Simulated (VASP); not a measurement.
## NbB2: structure and properties in VASP

What structure and properties does LDA give NbB2, and how near are they to the measured ones? The steps: full relaxation (LDA), second relaxation, density, ELF and potential (LDA), band structure (LDA), density of states (LDA), vibrations at Γ (LDA) and core levels (LDA). The start is a cell from a database of measured crystal structures.

Program: VASP 6.6.1. Level of theory: LDA; plane waves and PAW (Nb_sv, B). Results are calculated unless marked as measured.

The experiments to compare with:

For NbB2, AlB2-type hexagonal (earlier experiment), “High critical field superconductivity at ambient pressure in MoB2 stabilized in the P6/mmm structure via Nb substitution” (2023, arxiv:2212.14869) quotes earlier work: lattice constant a 3.1024 Å [literature value quoted from ref. 28]; lattice constant c 3.3196 Å [literature value quoted from ref. 28].

Report form: the programs' logs are mostly left out.

**1. Starting point**

Before any relaxation, the start is as follows. The structure is hexagonal, space group P6/mmm (No. 191). The conventional cell has a = 3.110 Å, b = 3.110 Å, c = 3.270 Å, α = 90.00°, β = 90.00°, γ = 120.00°. Nearest to Nb lie 12 B at 2.43 Å. Nearest to B lie 3 B at 1.80 Å and 6 Nb at 2.43 Å. Farther neighbours are not listed.

Coordinates:

```cif
data_structure
_symmetry_space_group_name_H-M 'P 1'
_symmetry_Int_Tables_number 1
_cell_length_a 3.1100
_cell_length_b 3.1100
_cell_length_c 3.2700
_cell_angle_alpha 90.000
_cell_angle_beta 90.000
_cell_angle_gamma 120.000
_cell_volume 27.39
loop_
_atom_site_label
_atom_site_type_symbol
_atom_site_fract_x
_atom_site_fract_y
_atom_site_fract_z
_atom_site_occupancy
Nb1 Nb 0.00000 0.00000 0.00000 1
B2 B 0.33333 0.66667 0.50000 1
B3 B 0.66667 0.33333 0.50000 1
```

**2. Full relaxation (LDA)**

The start need not lie at this functional's minimum. ISIF = 3 frees volume, shape and positions, and EDIFFG sets the threshold on forces and stress at which the search stops. LDA, the lowest rung, knows the local density alone.

The input, INCAR:

```
SYSTEM = NbB2
PREC = Accurate
ENCUT = 420
EDIFF = 1E-06
NELM = 100
ISMEAR = 0
SIGMA = 0.05
LREAL = .FALSE.
ALGO = Normal
GGA = CA
NBANDS = 15
LASPH = .TRUE.
LORBIT = 11
LWAVE = .FALSE.
LCHARG = .FALSE.
KPAR = 2
IBRION = 2
NSW = 60
ISIF = 3
EDIFFG = -0.01
```

The input, POSCAR:

```
NbB2
1.0
    3.1100000000      0.0000000000      0.0000000000
   -1.5550000000      2.6933390058      0.0000000000
    0.0000000000      0.0000000000      3.2700000000
Nb B
1 2
Direct
    0.0000000000      0.0000000000      0.0000000000
    0.3333333333      0.6666666667      0.5000000000
    0.6666666667      0.3333333333      0.5000000000
```

The input, KPOINTS:

```
Automatic mesh
0
Gamma
8 8 7
0 0 0
```

PAW data sets: Nb_sv and B (LDA family, release 64).

The run is started by

```
$ mpirun -np 2 vasp_std
```

Elapsed: 15 s, on 2 MPI ranks of Intel Xeon 6975P-C (Granite Rapids), shared host; peak memory 0.24 GiB.

This run has no spin polarisation. Its electron count is odd, so without a moment it is a metal by construction. The k-mesh is coarse for a metal. The run keeps the 24 symmetry operations of its start, so it cannot find a distortion of lower symmetry.

Relaxation path:

```tsv
step	energy less that of the first step (eV)	largest force (eV/Å)	pressure (GPa)	volume (Å³)
1	0.0000	0.0000	-6.73	27.39
2	0.0126	0.0000	11.81	25.89
3	-0.0175	0.0000	0.78	26.73
4	-0.0203	0.0000	0.08	26.81
5	-0.0205	0.0000	-0.27	26.85
6	-0.0205	0.0000	-0.26	26.84
7	-0.0205	0.0000	-0.22	26.84
8	-0.0205	0.0000	0.31	26.79
9	-0.0205	0.0000	0.07	26.82
```

```tsv
conventional cell, symmetrised	before	after	change
a (Å)	3.110	3.065	-1.5 %
b (Å)	3.110	3.065	-1.5 %
c (Å)	3.270	3.297	+0.8 %
volume (Å³/atom)	9.13	8.94	-2.1 %
```

Final coordinates:

```xyz
3
Lattice="3.0646 0.0000 0.0000 -1.5323 2.6540 0.0000 0.0000 0.0000 3.2971" Properties=species:S:1:pos:R:3 pbc="T T T"
Nb    0.0000    0.0000    0.0000
B     0.0000    1.7693    1.6486
B     1.5323    0.8847    1.6486
```

This step gave:

```yaml
electrons: 19
bands: 15
irreducible_k_points: 40
symmetry_operations: 24
free_energy_toten: -28.55 eV
energy_at_zero_smearing: -28.55 eV
fermi_energy: 12.95 eV
pressure: 0.06720 GPa
metallic: yes
scf_cycles_over_all_ionic_steps: 62
```

It ends with forces that vanish by symmetry and a pressure of 0.07 GPa. The volume lies -2.1 % from that of the database's start, which holds the thermal and zero-point expansion of its experiment.

**3. Second relaxation**

A relaxation keeps the plane waves of the cell it began with, so it is repeated from the new cell, on a basis made for it.

INCAR is that of step 2.

The input, POSCAR:

```
NbB2
1.0
    3.0645863196      0.0000000000      0.0000000000
   -1.5322931598      2.6540096049      0.0000000000
    0.0000000000      0.0000000000      3.2971375299
Nb B
1 2
Direct
    0.0000000000      0.0000000000      0.0000000000
    0.3333333333      0.6666666667      0.5000000000
    0.6666666667      0.3333333333      0.5000000000
```

KPOINTS is that of step 2.

The run is started by

```
$ mpirun -np 2 vasp_std
```

Elapsed: 3.6 s, on 2 MPI ranks; peak memory 0.23 GiB; 5.7 s of CPU time.

Little changed from the start: no atom moved by 0.005 Å and no cell edge by 0.1 %.

This step gave:

```yaml
pressure: -0.008425 GPa
scf_cycles_over_all_ionic_steps: 13
```

It ends with forces that vanish by symmetry and a pressure of -0.01 GPa. The volume moved by under 0.01 %: the run met its threshold at the first step.

**4. Density, ELF and potential (LDA)**

A single point on the relaxed cell gives a clean self-consistent state, with density, ELF and potential written out.

Edit INCAR of step 3 so:

```diff
@@ -14,7 +14,5 @@
 LWAVE = .FALSE.
-LCHARG = .FALSE.
-KPAR = 2
-IBRION = 2
-NSW = 60
-ISIF = 3
-EDIFFG = -0.01
+LCHARG = .TRUE.
+ISIF = 2
+LELF = .TRUE.
+LVHAR = .TRUE.
```

POSCAR is that of step 3.

KPOINTS is that of step 3.

The run is started by

```
$ mpirun -np 2 vasp_std
```

Elapsed: 4.2 s, on 2 MPI ranks; peak memory 0.22 GiB; 6.4 s of CPU time.

Numbers from this step:

| Item | Value |
| --- | --- |
| SCF cycles | 13 |
| bands | 16 |
| pressure | -0.003062 GPa |

Valence electrons inside each PAW sphere by angular momentum. Sphere charges, by row:

```tsv
atom	s (e)	p (e)	d (e)	tot (e)
Nb1	2.157	6.064	2.621	10.84
B2	0.671	1.34	0	2.011
B3	0.671	1.34	0	2.011
```

Valence density in the ab plane at fractional z = 0.500, with atoms of B within 0.2 Å of it. It is the smooth field of the valence electrons, not physical close to the nuclei.

Values in e/Å³, 16 rows by 16 columns:
```
0.21 0.23 0.27 0.33 0.43 0.56 0.69 0.78 0.78 0.69 0.56 0.43 0.33 0.27 0.23 0.21
0.24 0.27 0.32 0.41 0.53 0.67 0.78 0.82 0.78 0.67 0.53 0.41 0.32 0.27 0.24 0.23
0.29 0.33 0.41 0.52 0.65 0.74 0.77 0.77 0.74 0.65 0.52 0.41 0.33 0.29 0.27 0.27
0.37 0.43 0.53 0.65 0.71 0.65 0.58 0.65 0.71 0.65 0.53 0.43 0.37 0.33 0.32 0.33
0.48 0.56 0.67 0.74 0.65 0.45 0.45 0.65 0.74 0.67 0.56 0.48 0.43 0.41 0.41 0.43
0.61 0.69 0.78 0.77 0.58 0.45 0.58 0.77 0.78 0.69 0.61 0.56 0.53 0.52 0.53 0.56
0.72 0.78 0.82 0.77 0.65 0.65 0.77 0.82 0.78 0.72 0.69 0.67 0.65 0.65 0.67 0.69
0.77 0.78 0.78 0.74 0.71 0.74 0.78 0.78 0.77 0.78 0.78 0.74 0.71 0.74 0.78 0.78
0.72 0.69 0.67 0.65 0.65 0.67 0.69 0.72 0.78 0.82 0.77 0.65 0.65 0.77 0.82 0.78
0.61 0.56 0.53 0.52 0.53 0.56 0.61 0.69 0.78 0.77 0.58 0.45 0.58 0.77 0.78 0.69
0.48 0.43 0.41 0.41 0.43 0.48 0.56 0.67 0.74 0.65 0.45 0.45 0.65 0.74 0.67 0.56
0.37 0.33 0.32 0.33 0.37 0.43 0.53 0.65 0.71 0.65 0.58 0.65 0.71 0.65 0.53 0.43
0.29 0.27 0.27 0.29 0.33 0.41 0.52 0.65 0.74 0.77 0.77 0.74 0.65 0.52 0.41 0.33
0.24 0.23 0.24 0.27 0.32 0.41 0.53 0.67 0.78 0.82 0.78 0.67 0.53 0.41 0.32 0.27
0.21 0.21 0.23 0.27 0.33 0.43 0.56 0.69 0.78 0.78 0.69 0.56 0.43 0.33 0.27 0.23
0.20 0.21 0.24 0.29 0.37 0.48 0.61 0.72 0.77 0.72 0.61 0.48 0.37 0.29 0.24 0.21
```
Columns run along a (3.1 Å), rows up along b (3.1 Å). Atoms in or near the plane, at fractional coordinates: B at (0.33, 0.67), B at (0.67, 0.33).

Electrostatic potential energy in the ab plane at fractional z = 0.500, with atoms of B within 0.2 Å of it. With pseudopotentials it is smooth inside the atoms' cores, unlike the true potential.

Values in eV, 16 rows by 16 columns:
```
 -1  -1  -1  -2  -3  -5  -9 -13 -14  -9  -5  -3  -2  -1  -1  -1
 -1  -1  -2  -4  -7 -18 -27 -30 -27 -18  -7  -4  -2  -1  -1  -1
 -1  -2  -4  -8 -24 -34 -33 -33 -34 -24  -8  -4  -2  -1  -1  -1
 -2  -3  -7 -24 -34 -23 -14 -23 -34 -24  -7  -3  -2  -2  -2  -2
 -4  -5 -18 -34 -23  -1  -1 -23 -34 -18  -5  -4  -3  -4  -4  -3
 -6  -9 -27 -33 -14  -1 -14 -33 -27 -10  -6  -5  -7  -8  -7  -5
 -7 -13 -30 -33 -23 -23 -33 -30 -14  -7 -10 -18 -24 -24 -18  -9
 -7 -14 -27 -34 -34 -34 -27 -14  -7 -14 -27 -34 -34 -34 -27 -14
 -7  -9 -18 -24 -24 -18 -10  -7 -14 -30 -33 -23 -23 -33 -30 -13
 -6  -5  -7  -8  -7  -5  -6 -10 -27 -33 -14  -1 -14 -33 -27  -9
 -4  -3  -4  -4  -3  -4  -5 -18 -34 -23  -1  -1 -23 -34 -18  -5
 -2  -2  -2  -2  -2  -3  -7 -24 -34 -23 -14 -23 -34 -24  -7  -3
 -1  -1  -1  -1  -2  -4  -8 -24 -34 -33 -33 -34 -24  -8  -4  -2
 -1  -1  -1  -1  -2  -4  -7 -18 -27 -30 -27 -18  -7  -4  -2  -1
 -1  -1  -1  -1  -2  -3  -5  -9 -14 -13  -9  -5  -3  -2  -1  -1
 -1  -1  -1  -1  -2  -4  -6  -7  -7  -7  -6  -4  -2  -1  -1  -1
```
Columns run along a (3.1 Å; values clipped at the 3rd and 97th percentile), rows up along b (3.1 Å). Atoms in or near the plane, at fractional coordinates: B at (0.33, 0.67), B at (0.67, 0.33).

ELF in the ab plane at fractional z = 0.500, with atoms of B within 0.2 Å of it. It is the smooth field of the valence electrons, not physical close to the nuclei.

Values, 16 rows by 16 columns:
```
0.19 0.23 0.30 0.43 0.57 0.69 0.76 0.80 0.80 0.76 0.69 0.57 0.43 0.30 0.23 0.19
0.25 0.30 0.40 0.51 0.60 0.64 0.65 0.65 0.65 0.64 0.60 0.51 0.40 0.30 0.25 0.23
0.35 0.43 0.51 0.55 0.51 0.41 0.33 0.33 0.42 0.51 0.55 0.51 0.43 0.35 0.30 0.30
0.49 0.57 0.60 0.51 0.31 0.11 0.05 0.11 0.30 0.51 0.60 0.57 0.49 0.43 0.40 0.43
0.65 0.69 0.64 0.41 0.11 0.01 0.01 0.11 0.41 0.64 0.69 0.65 0.57 0.51 0.51 0.57
0.76 0.76 0.65 0.33 0.05 0.01 0.05 0.33 0.65 0.76 0.76 0.69 0.60 0.55 0.60 0.69
0.82 0.80 0.65 0.33 0.11 0.11 0.33 0.65 0.80 0.82 0.76 0.64 0.51 0.51 0.64 0.76
0.84 0.80 0.65 0.42 0.30 0.41 0.65 0.80 0.84 0.80 0.65 0.41 0.30 0.42 0.65 0.80
0.82 0.76 0.64 0.51 0.51 0.64 0.76 0.82 0.80 0.65 0.33 0.11 0.11 0.33 0.65 0.80
0.76 0.69 0.60 0.55 0.60 0.69 0.76 0.76 0.65 0.33 0.05 0.01 0.05 0.33 0.65 0.76
0.65 0.57 0.51 0.51 0.57 0.65 0.69 0.64 0.41 0.11 0.01 0.01 0.11 0.41 0.64 0.69
0.49 0.43 0.40 0.43 0.49 0.57 0.60 0.51 0.30 0.11 0.05 0.11 0.31 0.51 0.60 0.57
0.35 0.30 0.30 0.35 0.43 0.51 0.55 0.51 0.42 0.33 0.33 0.41 0.51 0.55 0.51 0.43
0.25 0.23 0.25 0.30 0.40 0.51 0.60 0.64 0.65 0.65 0.65 0.64 0.60 0.51 0.40 0.30
0.19 0.19 0.23 0.30 0.43 0.57 0.69 0.76 0.80 0.80 0.76 0.69 0.57 0.43 0.30 0.23
0.18 0.19 0.25 0.35 0.49 0.65 0.76 0.82 0.84 0.82 0.76 0.65 0.49 0.35 0.25 0.19
```
Columns run along a (3.1 Å), rows up along b (3.1 Å). Atoms in or near the plane, at fractional coordinates: B at (0.33, 0.67), B at (0.67, 0.33).

In this run the pressure is 0.00 GPa, small enough to go on.

**5. Band structure (LDA)**

The mesh alone shows little of the dispersion and can miss band extrema, so KPOINTS_OPT adds a path through the symmetry points after the self-consistent cycle.

The input, INCAR:

```
SYSTEM = NbB2
PREC = Accurate
ENCUT = 420
EDIFF = 1E-06
NELM = 100
ISMEAR = 0
SIGMA = 0.05
LREAL = .FALSE.
ALGO = Normal
GGA = CA
NBANDS = 22
LASPH = .TRUE.
LORBIT = 11
LWAVE = .FALSE.
LCHARG = .FALSE.
KPAR = 2
```

POSCAR is that of step 4.

KPOINTS is that of step 4.

The input, KPOINTS_OPT:

```
Line mode
16
Line-mode
Reciprocal
  0.00000000   0.00000000   0.00000000 GAMMA
  0.50000000   0.00000000   0.00000000 M

  0.50000000   0.00000000   0.00000000 M
  0.33333333   0.33333333   0.00000000 K

  0.33333333   0.33333333   0.00000000 K
  0.00000000   0.00000000   0.00000000 GAMMA

  0.00000000   0.00000000   0.00000000 GAMMA
  0.00000000   0.00000000   0.50000000 A

  0.00000000   0.00000000   0.50000000 A
  0.50000000   0.00000000   0.50000000 L

  0.50000000   0.00000000   0.50000000 L
  0.33333333   0.33333333   0.50000000 H

  0.33333333   0.33333333   0.50000000 H
  0.00000000   0.00000000   0.50000000 A

  0.50000000   0.00000000   0.50000000 L
  0.50000000   0.00000000   0.00000000 M

  0.33333333   0.33333333   0.00000000 K
  0.33333333   0.33333333   0.50000000 H
```

The run is started by

```
$ mpirun -np 2 vasp_std
```

It took 11 s on 2 MPI ranks; peak memory 0.27 GiB.

Spin-orbit coupling is off here; it would split degenerate levels.

Numbers from this step:

```
SCF cycles : 12
bands      : 22
pressure   : -0.01555 GPa
```

The electronic bands at the labelled points (eV, zero at the Fermi level; # counts the bands kept):

```tsv
point	#1	#2	#3	#4	#5	#6	#7	#8
Γ	-4.45	-4.42	-4.42	-3.24	1.28	1.28	3.13	3.13
0.53 of the way	-6.94	-4.69	-4.21	-3.97	0.71	0.93	1.81	2.63
M	-9.74	-5.42	-4.61	-4.32	0.31	1.70	2.69	3.30
0.47 of the way	-9.60	-6.48	-5.09	-2.47	-1.84	1.50	2.65	4.39
K	-9.10	-8.67	-3.95	-3.95	-0.01	-0.01	1.14	7.48
0.47 of the way	-7.14	-5.52	-4.78	-2.81	-0.54	0.00	2.64	4.61
Γ	-4.45	-4.42	-4.42	-3.24	1.28	1.28	3.13	3.13
0.53 of the way	-6.89	-3.62	-3.62	-1.12	-0.86	-0.86	1.11	1.11
A	-8.72	-2.03	-2.03	-1.79	-1.79	-1.24	-1.24	0.53
0.53 of the way	-6.90	-6.37	-5.38	-3.50	0.63	1.34	1.73	2.98
L	-8.20	-6.39	-5.97	-3.37	2.15	3.06	3.77	5.15
0.47 of the way	-8.89	-6.29	-5.43	-3.72	2.19	3.63	4.13	5.21
H	-10.25	-6.27	-4.37	-4.37	2.25	4.82	4.82	5.22
0.47 of the way	-7.11	-6.31	-5.64	-3.94	1.06	1.79	2.41	3.60
A	-8.72	-2.03	-2.03	-1.79	-1.79	-1.24	-1.24	0.53
jump to L	-8.20	-6.39	-5.97	-3.37	2.15	3.06	3.77	5.15
0.53 of the way	-9.80	-5.47	-4.71	-4.36	0.51	2.37	2.85	4.60
M	-9.74	-5.42	-4.61	-4.32	0.31	1.70	2.69	3.30
jump to K	-9.10	-8.67	-3.95	-3.95	-0.01	-0.01	1.14	7.48
0.53 of the way	-9.77	-7.46	-4.29	-4.29	1.71	2.34	2.34	6.32
H	-10.25	-6.27	-4.37	-4.37	2.25	4.82	4.82	5.22
```

Of the projections kept (Nb, B), the largest for each band there; the rest of the weight can lie on other orbitals:

```tsv
point	#1	#2	#3	#4	#5	#6	#7	#8
Γ	Nb 0.99	B 0.54	B 0.54	B 0.86	Nb 1.00	Nb 1.00	Nb 0.58	Nb 0.58
M	B 0.89	Nb 0.60	Nb 0.89	B 0.95	Nb 1.00	B 0.94	Nb 0.97	Nb 0.84
K	B 0.84	B 0.69	Nb 0.64	Nb 0.64	Nb 0.79	Nb 0.79	Nb 0.83	Nb 0.56
Γ	Nb 0.99	B 0.54	B 0.54	B 0.86	Nb 1.00	Nb 1.00	Nb 0.58	Nb 0.58
A	B 0.53	B 1.00	B 1.00	Nb 0.81	Nb 0.81	Nb 1.00	Nb 1.00	Nb 0.89
L	B 0.90	B 0.66	Nb 0.73	B 0.71	Nb 0.97	Nb 1.00	B 0.88	Nb 0.71
```

There is no gap at this level.

**6. Density of states (LDA)**

A density of states needs more k-points than a total energy; ISMEAR = -5 takes tetrahedra, and LORBIT projects the states on the PAW spheres. The mesh is finer than in the run before.

Edit INCAR of step 5 so:

```diff
@@ -5,3 +5,3 @@
 NELM = 100
-ISMEAR = 0
+ISMEAR = -5
 SIGMA = 0.05
@@ -16 +16,2 @@
 KPAR = 2
+NEDOS = 2001
```

POSCAR is that of step 5.

The input, KPOINTS:

```
Automatic mesh
0
Gamma
12 12 10
0 0 0
```

The run is started by

```
$ mpirun -np 2 vasp_std
```

Wall time 12 s (2 MPI ranks); peak memory 0.3 GiB; 20 s of CPU time.

With tetrahedra the forces and stress of a metal are not exact derivatives of the energy.

This step gave:

| Quantity | Value |
| --- | --- |
| SCF cycles | 14 |
| irreducible k-points | 114 |
| Fermi energy | 12.98 eV |
| pressure | 0.01623 GPa |
| DOS at the Fermi level | 1.005 states/eV/cell |

The density of states has structure finer than the step of the table below, so its rows give means over 1 eV, whole bins alone (the curve runs from -12.0 to 6.48 eV). Peaks (eV: height): total -6.3: 1.88, -4.8: 3.35, -4.1: 1.91, 2.7: 2.28; Nb d -4.8: 0.845, -4.1: 0.598, 2.7: 1.53, 5.4: 0.624; B p -6.3: 0.810, -4.8: 1.06, 2.6: 0.292, 5.4: 0.466; Nb p -6.3: 0.0507, -4.8: 0.132, -4.1: 0.0815; B s -11.4: 0.447, -9.1: 0.237, 3.8: 0.0915, 5.4: 0.164.

States under -12.0 eV and over 6.5 eV are left out. The density of states by energy, zero at the Fermi level; means over each step; values in states/eV/cell:

```tsv
energy (eV)	total	Nb d	B p	Nb p	B s	Nb s
-11	0.763	0.0755	0.0864	0.0169	0.302	0.0138
-10	0.268	0.0226	0.0460	0.00801	0.0908	0.00501
-9	0.665	0.0677	0.151	0.0186	0.186	0.00861
-8	0.615	0.0734	0.173	0.0134	0.110	0.0183
-7	0.807	0.110	0.281	0.0179	0.0627	0.0303
-6	1.30	0.233	0.500	0.0305	0.0403	0.0288
-5	2.04	0.508	0.667	0.0685	0.0243	0.0179
-4	1.60	0.518	0.414	0.0567	0.00679	0.00313
-3	0.712	0.333	0.130	0.00525	0.00108	0.00111
-2	0.164	0.0929	0.0198	5.9e-4	2.8e-4	9.3e-5
-1	0.566	0.329	0.0767	0.00154	0.00147	6.8e-4
0	1.02	0.594	0.144	0.00507	0.0122	0.00200
1	1.38	0.820	0.192	0.00784	0.0268	0.00720
2	1.53	1.00	0.192	0.00825	0.0332	0.00600
3	1.76	1.14	0.226	0.0143	0.0639	0.00897
4	0.945	0.501	0.146	0.0106	0.0658	0.0207
5	1.09	0.435	0.246	0.0120	0.0846	0.0279
```

The finer mesh and the other smearing move the Fermi level by +0.03 eV from the 8×8×7 run, a small shift, which tests the Fermi level alone. Of the states within 0.3 eV of the Fermi level, the largest shares in the PAW spheres are Nb d 58 % and B p 14 %. The rest lies in smaller channels or between the spheres.

**7. Vibrations at Γ (LDA)**

Zone-centre modes test whether the atoms sit at a minimum within this cell. IBRION = 8 takes the force constants from linear response, which needs tightly converged orbitals.

The input, INCAR:

```
SYSTEM = NbB2
PREC = Accurate
ENCUT = 420
EDIFF = 1E-08
NELM = 100
ISMEAR = 1
SIGMA = 0.2
LREAL = .FALSE.
ALGO = Normal
GGA = CA
NBANDS = 15
LASPH = .TRUE.
LORBIT = 11
LWAVE = .FALSE.
LCHARG = .FALSE.
KPAR = 2
IBRION = 8
ISIF = 2
```

POSCAR is that of step 6.

The input, KPOINTS:

```
Automatic mesh
0
Gamma
14 14 12
0 0 0
```

The run is started by

```
$ mpirun -np 2 vasp_std
```

Wall time 3 min (2 MPI ranks); peak memory 1.2 GiB; 5.4 min of CPU time.

Energies printed during the response cycles are not total energies of the cell.

Numbers from this step:

| Item | Value |
| --- | --- |
| bands | 15 |
| irreducible k-points | 168 |
| pressure of the cell | -0.005998 GPa |
| largest force of the cell | 0 eV/Å |
| Fermi energy | 12.91 eV |

Modes at Γ, with each element's share of the kinetic energy:

```tsv
mode	frequency (cm⁻¹)	symmetry	Nb %	B %
1	-2.1	acoustic	81	19
2	-2.1	acoustic	81	19
3	0.0	acoustic	81	19
4	441.6	E1u	19	81
5	441.6	E1u	19	81
6	495.6	A2u	19	81
7	562.9	Bg	0	100
8	832.3	E2g	0	100
9	832.3	E2g	0	100
```

Displacements in mode 4 (441.6 cm⁻¹), the largest set to 1:
```
Nb1 -0.24  0.00  0.00
B2   1.00  0.00  0.00
B3   1.00  0.00  0.00
```

Displacements in mode 6 (495.6 cm⁻¹), the largest set to 1:
```
Nb1  0.00  0.00  0.23
B2   0.00  0.00 -1.00
B3   0.00  0.00 -1.00
```

The three acoustic modes lie within 2.1 cm⁻¹ of zero, and all others are real. By the characters of their eigenvectors the optical modes sort into (cm⁻¹) Raman active: E2g 832; infrared active: E1u 442, A2u 496; silent: Bg 563. B labels carry no number here, since it depends on the setting of the axes. With a centre of inversion no mode is active in both.

**8. Core levels (LDA)**

Core levels shift with the potential at each site, so they tell like atoms on unlike sites apart.

The input, INCAR:

```
SYSTEM = NbB2
PREC = Accurate
ENCUT = 420
EDIFF = 1E-06
NELM = 100
ISMEAR = 0
SIGMA = 0.05
LREAL = .FALSE.
ALGO = Normal
GGA = CA
NBANDS = 15
LASPH = .TRUE.
LORBIT = 11
LWAVE = .FALSE.
LCHARG = .FALSE.
KPAR = 2
ICORELEVEL = 1
```

POSCAR is that of step 7.

The input, KPOINTS:

```
Automatic mesh
0
Gamma
8 8 7
0 0 0
```

The run is started by

```
$ mpirun -np 2 vasp_std
```

Wall time 3.8 s (2 MPI ranks); peak memory 0.24 GiB.

These are scalar-relativistic Kohn-Sham levels of the ground state, with no core hole, so they are not binding energies.

This step gave:

```
SCF cycles           : 13
irreducible k-points : 40
Fermi energy         : 12.95 eV
pressure             : -0.008425 GPa
```

Kohn-Sham core levels. Core levels, by row:

```tsv
atom	shell	level below the Fermi level (eV)
Nb1	1s	18702
Nb1	2s	2617
Nb1	2p	2340
Nb1	3s	433.7
Nb1	3p	343
Nb1	3d	193.7
B2	1s	171.7
B3	1s	171.7
```

Atoms of one element give levels within 0.1 eV of each other.

**9. Summary of results**

| Item | Value |
| --- | --- |
| relaxed volume | 8.939 Å³/atom |
| relaxed conventional cell a, b, c | 3.065, 3.065, 3.297 Å; angles 90.0, 90.0, 120.0° |
| space group after relaxing, within 0.02 Å | P6/mmm (No. 191) |
| band gap | none, a metal |
| DOS at the Fermi level | 1.00 states/eV/cell |
| highest zone-centre mode | 832 cm⁻¹ |
| shallowest level of the frozen cores | B2 1s, 171.7 eV deep |

In words: With LDA, NbB2 relaxes to 8.939 Å³/atom in space group P6/mmm (held by the symmetry of the run) and comes out as a metal. Against the listed cell the volume lies -2.1 % (a -1.5 %, c +0.8 %). Band structure (LDA): Of the bands kept, 4 cross the Fermi level on this path. Vibrations at Γ (LDA): The highest mode in this list at Γ, 832.3 cm⁻¹, is mostly motion of B (100 % of the kinetic energy). Spin-orbit coupling is left out; it would split some degenerate bands. The k-sampling is coarse for a metal, so the Fermi level, pressures and the shape of the cell carry errors. With an odd electron count and no spin the cell is a metal by construction. Modes at Γ alone can't show that the crystal is stable at other wave vectors. No search among competing phases was made, and a listed structure need not be the one stable at ambient conditions. All values are for a static lattice at zero temperature.

Comparison with the measured values:

| quantity | measured | LDA |
| --- | --- | --- |
| lattice constant a (Å) | 3.1024 | 3.065 (-1.2 %) |
| lattice constant c (Å) | 3.3196 | 3.297 (-0.7 %) |

Measured values from arxiv:2212.14869 (2023).

Verdict: The lattice constant a is off by -1.2 %: fair agreement. The lattice constant c is off by -0.7 %: good agreement. The grades are ours: good and fair within 0.7 and 1.5 % for the lattice constant a and 0.8 and 2 % for the lattice constant c. For lattice constants the calculation has a static lattice, without zero-point motion or thermal expansion.

[Lines on the potential files, build, host, timing and source positions are cut from VASP's logs without a mark.]

[Logs are printed without paths, hosts, clocks, repeated set-up lines and the standing remarks that a program may print on its own settings, such as how far it seeks lower states.]

[Hosts, paths, dates, database ids (printed as entryN), source tags and the programs' standing remarks are cut or masked in the printed files.]

[A measured line is paired with the nearest computed mode of its activity, which favours agreement.]

[In band tables of VASP the shares of atoms and orbitals are scaled to a sum of 1 inside the atoms' spheres.]
